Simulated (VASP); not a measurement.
# RhPb (P6/mmm) in VASP: notebook

The runs below take RhPb through single point, with r2SCAN.

All numbers are computed with VASP 6.6.1; they aren't measurements. Logs are shortened: lines on timing, memory, paths and dates and some standing lists are left out, and cuts for length are marked.

### 1 The cell of the first run

It takes space group P6/mmm (No. 191, hexagonal). Conventional cell: a = 5.731 Å, b = 5.731 Å, c = 4.416 Å, α = 90.00°, β = 90.00°, γ = 120.00°. Rh (site symmetry mmm) has 6 Pb at 2.76 to 2.87 Å and 4 Rh at 2.87 Å within 3.6 Å. Within 3.6 Å of Pb (site symmetry -6m2) lie 6 Rh at 2.76 Å and 3 Pb at 3.31 Å. Within 3.8 Å of Pb (site symmetry 6/mmm) lie 6 Rh at 2.87 Å.

### 2 Single point, r2SCAN

Input file POSCAR:

```
RhPb
1.0
    2.8653911536      4.9630030616      0.0000000000
   -2.8653911536      4.9630030616      0.0000000000
    0.0000000000      0.0000000000      4.4162313803
Rh Pb
3 3
Direct
    0.5000000000      0.5000000000      0.0000000000
    0.5000000000      0.0000000000      0.0000000000
    0.0000000000      0.5000000000      0.0000000000
    0.3333333333      0.3333333333      0.5000000000
    0.6666666667      0.6666666667      0.5000000000
    0.0000000000      0.0000000000      0.0000000000
```

Input file INCAR.step1:

```
PREC = Accurate ; ENCUT = 520
ISMEAR = -1 ; SIGMA = 0.0197
LREAL = F ; LASPH = T
NELM = 60 ; NBANDS = 52
GGA = PE ; ALGO = Normal
EDIFF = 1E-4 ; LWAVE = T
LCHARG = F
```

Input file INCAR.step2:

```
PREC = Accurate ; ENCUT = 520
EDIFF = 1E-7 ; ISMEAR = -1
SIGMA = 0.0197 ; LREAL = F
LASPH = T ; NELM = 60
ALGO = Normal ; ISIF = 2
LWAVE = F ; LCHARG = F
METAGGA = R2SCAN ; LMIXTAU = T
NBANDS = 52 ; ISTART = 1
```

Input file KPOINTS:

```
regular mesh
0
Gamma
  4 4 4
```

Potentials or basis: VASP PAW PBE potentials, release 64 (Rh_pv, Pb_d).

On the command line:

```sh
cat potpaw_PBE.64/Rh_pv/POTCAR potpaw_PBE.64/Pb_d/POTCAR > POTCAR
cp INCAR.step1 INCAR
mpirun -np 1 vasp_std > vasp.out
cp INCAR.step2 INCAR
mpirun -np 1 vasp_std > vasp.out
```

OUTCAR:

```text
PREC = Accurate
   ENCUT = 520
   EDIFF = 1E-7
   ISMEAR = -1
   LREAL = F
   LASPH = T
   NELM = 60
   ISIF = 2
   METAGGA = R2SCAN
   ISTART = 1

 ion  position               nearest neighbor table
   1  0.500  0.500  0.000-   4 2.76   5 2.76   4 2.76   5 2.76   6 2.87   6 2.87   2 2.87   2 2.87
                             3 2.87   3 2.87
   2  0.500  0.000  0.000-   4 2.76   5 2.76   4 2.76   5 2.76   3 2.87   3 2.87   1 2.87   1 2.87
                             6 2.87   6 2.87
   3  0.000  0.500  0.000-   4 2.76   5 2.76   4 2.76   5 2.76   2 2.87   2 2.87   1 2.87   6 2.87
                             1 2.87   6 2.87
   4  0.333  0.333  0.500-   2 2.76   3 2.76   2 2.76   3 2.76   1 2.76   1 2.76   5 3.31   5 3.31
                             5 3.31   6 3.98   6 3.98   6 3.98   6 3.98   6 3.98   6 3.98
   5  0.667  0.667  0.500-   2 2.76   3 2.76   2 2.76   3 2.76   1 2.76   1 2.76   4 3.31   4 3.31
                             4 3.31   6 3.98   6 3.98   6 3.98   6 3.98   6 3.98   6 3.98
   6  0.000  0.000  0.000-   1 2.87   1 2.87   2 2.87   3 2.87   3 2.87   2 2.87   4 3.98   5 3.98
                             4 3.98   5 3.98   5 3.98   5 3.98   4 3.98   4 3.98   5 3.98   5 3.98

  LATTYP: Found a hexagonal cell.
 ALAT       =     5.7307823072
 C/A-ratio  =     0.7706157979

  Lattice vectors:

 A1 = (   2.8653911536,  -4.9630030616,   0.0000000000)
 A2 = (   2.8653911536,   4.9630030616,   0.0000000000)
 A3 = (   0.0000000000,   0.0000000000,   4.4162313803)

Analysis of symmetry for initial positions (statically):
=====================================================================
 Subroutine PRICEL returns:
 Original cell was already a primitive cell.

 Routine SETGRP: Setting up the symmetry group for a
 hexagonal supercell.

 Subroutine GETGRP returns: Found 24 space group operations
 (whereof 24 operations were pure point group operations)
 out of a pool of 24 trial point group operations.

The static configuration has the point symmetry D_6h.

Analysis of symmetry for dynamics (positions and initial velocities):
=====================================================================
 Subroutine PRICEL returns:
 Original cell was already a primitive cell.

 Routine SETGRP: Setting up the symmetry group for a
 hexagonal supercell.

 Subroutine GETGRP returns: Found 24 space group operations
 (whereof 24 operations were pure point group operations)
 out of a pool of 24 trial point group operations.

The dynamic configuration has the point symmetry D_6h.

 Subroutine INISYM returns: Found 24 space group operations
 (whereof 24 operations are pure point group operations),
 and found     1 'primitive' translations

----------------------------------------------------------------------------------------

                                     Primitive cell

  volume of cell :     125.6060

  direct lattice vectors                    reciprocal lattice vectors
     2.865391154  4.963003062  0.000000000     0.174496246  0.100745455  0.000000000
    -2.865391154  4.963003062  0.000000000    -0.174496246  0.100745455  0.000000000
     0.000000000  0.000000000  4.416231380     0.000000000  0.000000000  0.226437411

  length of vectors
     5.730782307  5.730782307  4.416231380     0.201490909  0.201490909  0.226437411

  position of ions in fractional coordinates (direct lattice)
     0.500000000  0.500000000  0.000000000
     0.500000000  0.000000000  0.000000000
     0.000000000  0.500000000  0.000000000
     0.333333333  0.333333333  0.500000000
     0.666666667  0.666666667  0.500000000
     0.000000000  0.000000000  0.000000000

  ion indices of the primitive-cell ions
   primitive index   ion index
                 1           1
                 2           2
                 3           3
                 4           4
                 5           5
                 6           6

----------------------------------------------------------------------------------------

 KPOINTS: regular mesh

Automatic generation of k-mesh.
 Grid dimensions read from file:
 generate k-points for:    4    4    4

 Generating k-lattice:

  Cartesian coordinates                     Fractional coordinates (reciprocal lattice)
     0.043624062  0.025186364  0.000000000     0.250000000  0.000000000  0.000000000
    -0.043624062  0.025186364  0.000000000     0.000000000  0.250000000  0.000000000
     0.000000000  0.000000000  0.056609353     0.000000000  0.000000000  0.250000000

  Length of vectors
     0.050372727  0.050372727  0.056609353

  Shift w.r.t. Gamma in fractional coordinates (k-lattice)
     0.000000000  0.000000000  0.000000000

 Subroutine IBZKPT returns following result:
 ===========================================

 Found     12 irreducible k-points:

 Following reciprocal coordinates:
            Coordinates               Weight
  0.000000  0.000000  0.000000      1.000000
  0.250000 -0.000000  0.000000      6.000000
[... 111 lines left out ...]
      3     -38.4509      2.00000
      4     -38.4465      2.00000
      5     -38.4353      2.00000
      6     -38.3802      2.00000
[... 44 lines left out ...]
     51      13.8004      0.00000
     52      13.8024      0.00000

 k-point     4 :       0.5000    0.2500    0.0000
  band No.  band energies     occupation
      1     -38.5431      2.00000
      2     -38.4641      2.00000
      3     -38.4577      2.00000
      4     -38.4465      2.00000
      5     -38.4353      2.00000
      6     -38.3755      2.00000
[... 44 lines left out ...]
     51      13.4617      0.00000
     52      14.2207      0.00000

 k-point     5 :       0.0000    0.0000    0.2500
  band No.  band energies     occupation
      1     -38.6249      2.00000
      2     -38.4708      2.00000
      3     -38.4352      2.00000
      4     -38.4352      2.00000
      5     -38.4307      2.00000
      6     -38.4307      2.00000
[... 44 lines left out ...]
     51      13.4260      0.00000
     52      15.1742      0.00000

 k-point     6 :       0.2500   -0.0000    0.2500
  band No.  band energies     occupation
      1     -38.5928      2.00000
      2     -38.4663      2.00000
      3     -38.4397      2.00000
      4     -38.4363      2.00000
      5     -38.4352      2.00000
      6     -38.4105      2.00000
[... 44 lines left out ...]
     51      13.8883      0.00000
     52      15.8826      0.00000

 k-point     7 :       0.5000   -0.0000    0.2500
  band No.  band energies     occupation
      1     -38.5477      2.00000
      2     -38.4590      2.00000
      3     -38.4506      2.00000
      4     -38.4471      2.00000
      5     -38.4352      2.00000
      6     -38.3804      2.00000
[... 44 lines left out ...]
     51      15.6083      0.00000
     52      15.8603      0.00000

 k-point     8 :       0.5000    0.2500    0.2500
  band No.  band energies     occupation
      1     -38.5424      2.00000
      2     -38.4641      2.00000
      3     -38.4588      2.00000
      4     -38.4471      2.00000
      5     -38.4352      2.00000
      6     -38.3758      2.00000
[... 44 lines left out ...]
     51      14.8107      0.00000
     52      15.4280      0.00000

 k-point     9 :       0.0000    0.0000    0.5000
  band No.  band energies     occupation
      1     -38.6238      2.00000
      2     -38.4728      2.00000
      3     -38.4351      2.00000
      4     -38.4351      2.00000
      5     -38.4310      2.00000
      6     -38.4310      2.00000
[... 44 lines left out ...]
     51      13.0055      0.00000
     52      14.6431      0.00000

 k-point    10 :       0.2500   -0.0000    0.5000
  band No.  band energies     occupation
      1     -38.5919      2.00000
      2     -38.4680      2.00000
      3     -38.4399      2.00000
      4     -38.4364      2.00000
      5     -38.4351      2.00000
      6     -38.4107      2.00000
[... 44 lines left out ...]
     51      13.9821      0.00000
     52      15.1796      0.00000

 k-point    11 :       0.5000   -0.0000    0.5000
  band No.  band energies     occupation
      1     -38.5471      2.00000
      2     -38.4602      2.00000
      3     -38.4505      2.00000
      4     -38.4477      2.00000
      5     -38.4351      2.00000
      6     -38.3807      2.00000
[... 44 lines left out ...]
     51      14.9146      0.00000
     52      15.6324      0.00000

 k-point    12 :       0.5000    0.2500    0.5000
  band No.  band energies     occupation
      1     -38.5418      2.00000
      2     -38.4638      2.00000
      3     -38.4602      2.00000
      4     -38.4477      2.00000
      5     -38.4351      2.00000
      6     -38.3760      2.00000
[... 44 lines left out ...]
     51      15.2306      0.00000
     52      15.5172      0.00000

------------------------ aborting loop because EDIFF is reached ----------------------------------------

  FORCE on cell =-STRESS in cart. coord.  units (eV):
  Direction    XX          YY          ZZ          XY          YZ          ZX
  --------------------------------------------------------------------------------------
  -------------------------------------------------------------------------------------
  Total        0.3658113      0.3658113      0.4951106     -0.0000000      0.0000000      0.0000000
  in kB        4.6661369      4.6661369      6.3154239     -0.0000000      0.0000000      0.0000000
  external PRESSURE =       5.2158992 kB  Pullay stress =       0.0000000 kB

 VOLUME and BASIS-vectors are now :
 -----------------------------------------------------------------------------
  energy-cutoff  :      520.00
  volume of cell :      125.61
      direct lattice vectors                 reciprocal lattice vectors
     2.865391154  4.963003062  0.000000000     0.174496246  0.100745455  0.000000000
    -2.865391154  4.963003062  0.000000000    -0.174496246  0.100745455  0.000000000
     0.000000000  0.000000000  4.416231380     0.000000000  0.000000000  0.226437411

 POSITION                                       TOTAL-FORCE (eV/Angst)
 -----------------------------------------------------------------------------------
      0.00000      4.96300      0.00000         0.000000     -0.000000      0.000000
      1.43270      2.48150      0.00000         0.000000     -0.000000      0.000000
     -1.43270      2.48150      0.00000         0.000000     -0.000000      0.000000
      0.00000      3.30867      2.20812        -0.000000     -0.000000      0.000000
      0.00000      6.61734      2.20812         0.000000      0.000000      0.000000
      0.00000      0.00000      0.00000         0.000000     -0.000000      0.000000
 -----------------------------------------------------------------------------------
    total drift:                               -0.000000      0.000000      0.000000

  FREE ENERGIE OF THE ION-ELECTRON SYSTEM (eV)
  ---------------------------------------------------
  free  energy   TOTEN  =      -242.1024441781 eV

  energy  without entropy=     -242.1005003913  energy(sigma->0) =     -242.10147228
```

Wall time 6.1 min (1 thread of Intel Xeon Platinum 8259CL at 2.50GHz (Skylake/Cascade Lake), shared host); peak memory 0.33 GiB.

Results:

| Quantity | Value |
| --- | --- |
| Free energy | -242.1024 eV |
| Pressure | 0.5 GPa |
| Band gap on the k mesh | zero (an odd number of electrons rules out a gap without spin polarisation) |

Stress tensor (GPa, compression positive):
```
0.47 0.00 0.00
0.00 0.47 0.00
0.00 0.00 0.63
```

Caveat: the PAW data sets were made with another functional, which shifts forces and pressure a little; spin-orbit coupling is left out, which moves the levels of the heavy elements.

### 3 Single point, r2SCAN

POSCAR: that of step 2 with these lines changed.

```diff
@@ -2,5 +2,5 @@
 1.0
-    2.8653911536      4.9630030616      0.0000000000
-   -2.8653911536      4.9630030616      0.0000000000
-    0.0000000000      0.0000000000      4.4162313803
+    2.8653909606      4.9630027273      0.0000000000
+   -2.8653909606      4.9630027273      0.0000000000
+    0.0000000000      0.0000000000      4.4162320327
 Rh Pb
```

Input file INCAR.step1:

```
SYSTEM = RhPb
PREC     = Accurate       ! precision mode
ENCUT    = 520            ! plane-wave cutoff, eV
ISMEAR   = -1             ! smearing method
SIGMA    = 0.0197         ! smearing width, eV
LREAL    = .False.        ! projectors in reciprocal space
LASPH    = .True.         ! aspherical terms in the spheres
NELM     = 100            ! most SCF steps
NBANDS   = 52             ! bands
GGA      = PE             ! functional
ALGO     = Normal         ! electronic algorithm
EDIFF    = 1E-4           ! SCF threshold, eV
LWAVE    = .True.         ! write WAVECAR
LCHARG   = .False.        ! write CHGCAR
```

Input file INCAR.step2:

```
SYSTEM = RhPb
PREC     = Accurate       ! precision mode
ENCUT    = 520            ! plane-wave cutoff, eV
EDIFF    = 1E-7           ! SCF threshold, eV
ISMEAR   = -1             ! smearing method
SIGMA    = 0.0197         ! smearing width, eV
LREAL    = .False.        ! projectors in reciprocal space
LASPH    = .True.         ! aspherical terms in the spheres
NELM     = 100            ! most SCF steps
ALGO     = Normal         ! electronic algorithm
ISIF     = 2              ! what is computed and relaxed
LWAVE    = .False.        ! write WAVECAR
LCHARG   = .False.        ! write CHGCAR
METAGGA  = R2SCAN         ! meta-GGA
LMIXTAU  = .True.       
NBANDS   = 52             ! bands
ISTART   = 1
```

Input file KPOINTS:

```
regular mesh
0
Gamma
  4 4 4
  0 0 0
```

Potentials or basis: VASP PAW PBE potentials, release 64 (Rh_pv, Pb_d).

On the command line:

```sh
cat potpaw_PBE.64/Rh_pv/POTCAR potpaw_PBE.64/Pb_d/POTCAR > POTCAR
cp INCAR.step1 INCAR
mpirun -np 1 vasp_std > vasp.out
cp INCAR.step2 INCAR
mpirun -np 1 vasp_std > vasp.out
```

It took 7.6 min on 1 thread of Intel Xeon Platinum 8259CL at 2.50GHz (Skylake/Cascade Lake), shared host; peak memory 0.33 GiB.

The run converged. Its results:

| Property | Result |
| --- | --- |
| Free energy | -242.1024 eV |
| Pressure | 0.5 GPa |
| Band gap on the k mesh | zero (an odd number of electrons rules out a gap without spin polarisation) |

Stress tensor (GPa, compression positive):
```
0.47 0.00 0.00
0.00 0.47 0.00
0.00 0.00 0.63
```

Levels at points of the mesh, in eV from the Fermi level:
```csv
k point,band 40,band 41,band 42,band 43,band 44,band 45,band 46,band 47,band 48,band 49
"(0.00, 0.00, 0.00)",-1.20,-1.20,-1.20,-1.20,-0.28,0.42,1.89,1.89,3.08,3.99
"(0.50, 0.00, 0.00)",-1.56,-1.30,-1.22,0.72,0.83,1.71,1.74,2.26,3.80,3.84
"(0.00, 0.00, 0.50)",-1.39,-1.39,-1.12,-1.12,-0.92,-0.92,-0.57,0.14,0.42,0.59
"(0.50, 0.00, 0.50)",-1.60,-1.42,-1.40,-1.20,-0.80,-0.60,0.15,1.64,3.21,4.27
```

Caveat: the PAW data sets were made with another functional, which shifts forces and pressure a little; spin-orbit coupling is left out, which moves the levels of the heavy elements.

### 4 Single point, r2SCAN

POSCAR: that of step 3 with these lines changed.

```diff
@@ -2,5 +2,5 @@
 1.0
-    2.8653909606      4.9630027273      0.0000000000
-   -2.8653909606      4.9630027273      0.0000000000
-    0.0000000000      0.0000000000      4.4162320327
+    2.8653904142      4.9630017809      0.0000000000
+   -2.8653904142      4.9630017809      0.0000000000
+    0.0000000000      0.0000000000      4.4162329685
 Rh Pb
```

Input file INCAR.step1:

```
PREC     = Accurate       # precision mode
ENCUT    = 520            # plane-wave cutoff, eV
ISMEAR   = -1             # smearing method
SIGMA    = 0.0197         # smearing width, eV
LREAL    = False          # projectors in reciprocal space
LASPH    = True           # aspherical terms in the spheres
NELM     = 100            # most SCF steps
NBANDS   = 52             # bands
GGA      = PE             # functional
ALGO     = Normal         # electronic algorithm
EDIFF    = 1E-4           # SCF threshold, eV
LWAVE    = True           # write WAVECAR
LCHARG   = False          # write CHGCAR
```

Input file INCAR.step2:

```
PREC     = Accurate       # precision mode
ENCUT    = 520            # plane-wave cutoff, eV
EDIFF    = 1E-6           # SCF threshold, eV
ISMEAR   = -1             # smearing method
SIGMA    = 0.0197         # smearing width, eV
LREAL    = False          # projectors in reciprocal space
LASPH    = True           # aspherical terms in the spheres
NELM     = 100            # most SCF steps
ALGO     = Normal         # electronic algorithm
ISIF     = 2              # what is computed and relaxed
LWAVE    = False          # write WAVECAR
LCHARG   = True           # write CHGCAR
METAGGA  = R2SCAN         # meta-GGA
LMIXTAU  = True         
LELF     = True           # ELF
LVHAR    = True         
NBANDS   = 52             # bands
ISTART   = 1
```

Input file KPOINTS:

```
regular mesh
0
Gamma
  4 4 4
```

On the command line:

```sh
cat potpaw_PBE.64/Rh_pv/POTCAR potpaw_PBE.64/Pb_d/POTCAR > POTCAR
cp INCAR.step1 INCAR
mpirun -np 1 vasp_std > vasp.out
cp INCAR.step2 INCAR
mpirun -np 1 vasp_std > vasp.out
```

Wall time 6.5 min (1 thread of Intel Xeon Platinum 8259CL at 2.50GHz (Skylake/Cascade Lake), shared host); peak memory 0.33 GiB.

The run converged. Its results:

```
Free energy            : -242.1024 eV
Pressure               : 0.5 GPa
Band gap on the k mesh : zero (an odd number of electrons rules out a gap without spin polarisation)
```

Stress tensor (GPa, compression positive):
```
0.46 0.00 0.00
0.00 0.46 0.00
0.00 0.00 0.63
```

Levels at points of the mesh, in eV from the Fermi level:
| k point | band 40 | band 41 | band 42 | band 43 | band 44 | band 45 | band 46 | band 47 | band 48 | band 49 |
| --- | --- | --- | --- | --- | --- | --- | --- | --- | --- | --- |
| (0.00, 0.00, 0.00) | -1.20 | -1.20 | -1.20 | -1.20 | -0.28 | 0.42 | 1.89 | 1.89 | 3.08 | 3.99 |
| (0.50, 0.00, 0.00) | -1.56 | -1.30 | -1.22 | 0.72 | 0.83 | 1.71 | 1.74 | 2.26 | 3.80 | 3.84 |
| (0.00, 0.00, 0.50) | -1.39 | -1.39 | -1.12 | -1.12 | -0.92 | -0.92 | -0.57 | 0.14 | 0.42 | 0.59 |
| (0.50, 0.00, 0.50) | -1.60 | -1.42 | -1.40 | -1.20 | -0.80 | -0.60 | 0.15 | 1.64 | 3.21 | 4.27 |

Caveat: the PAW data sets were made with another functional, which shifts forces and pressure a little; spin-orbit coupling is left out, which moves the levels of the heavy elements.
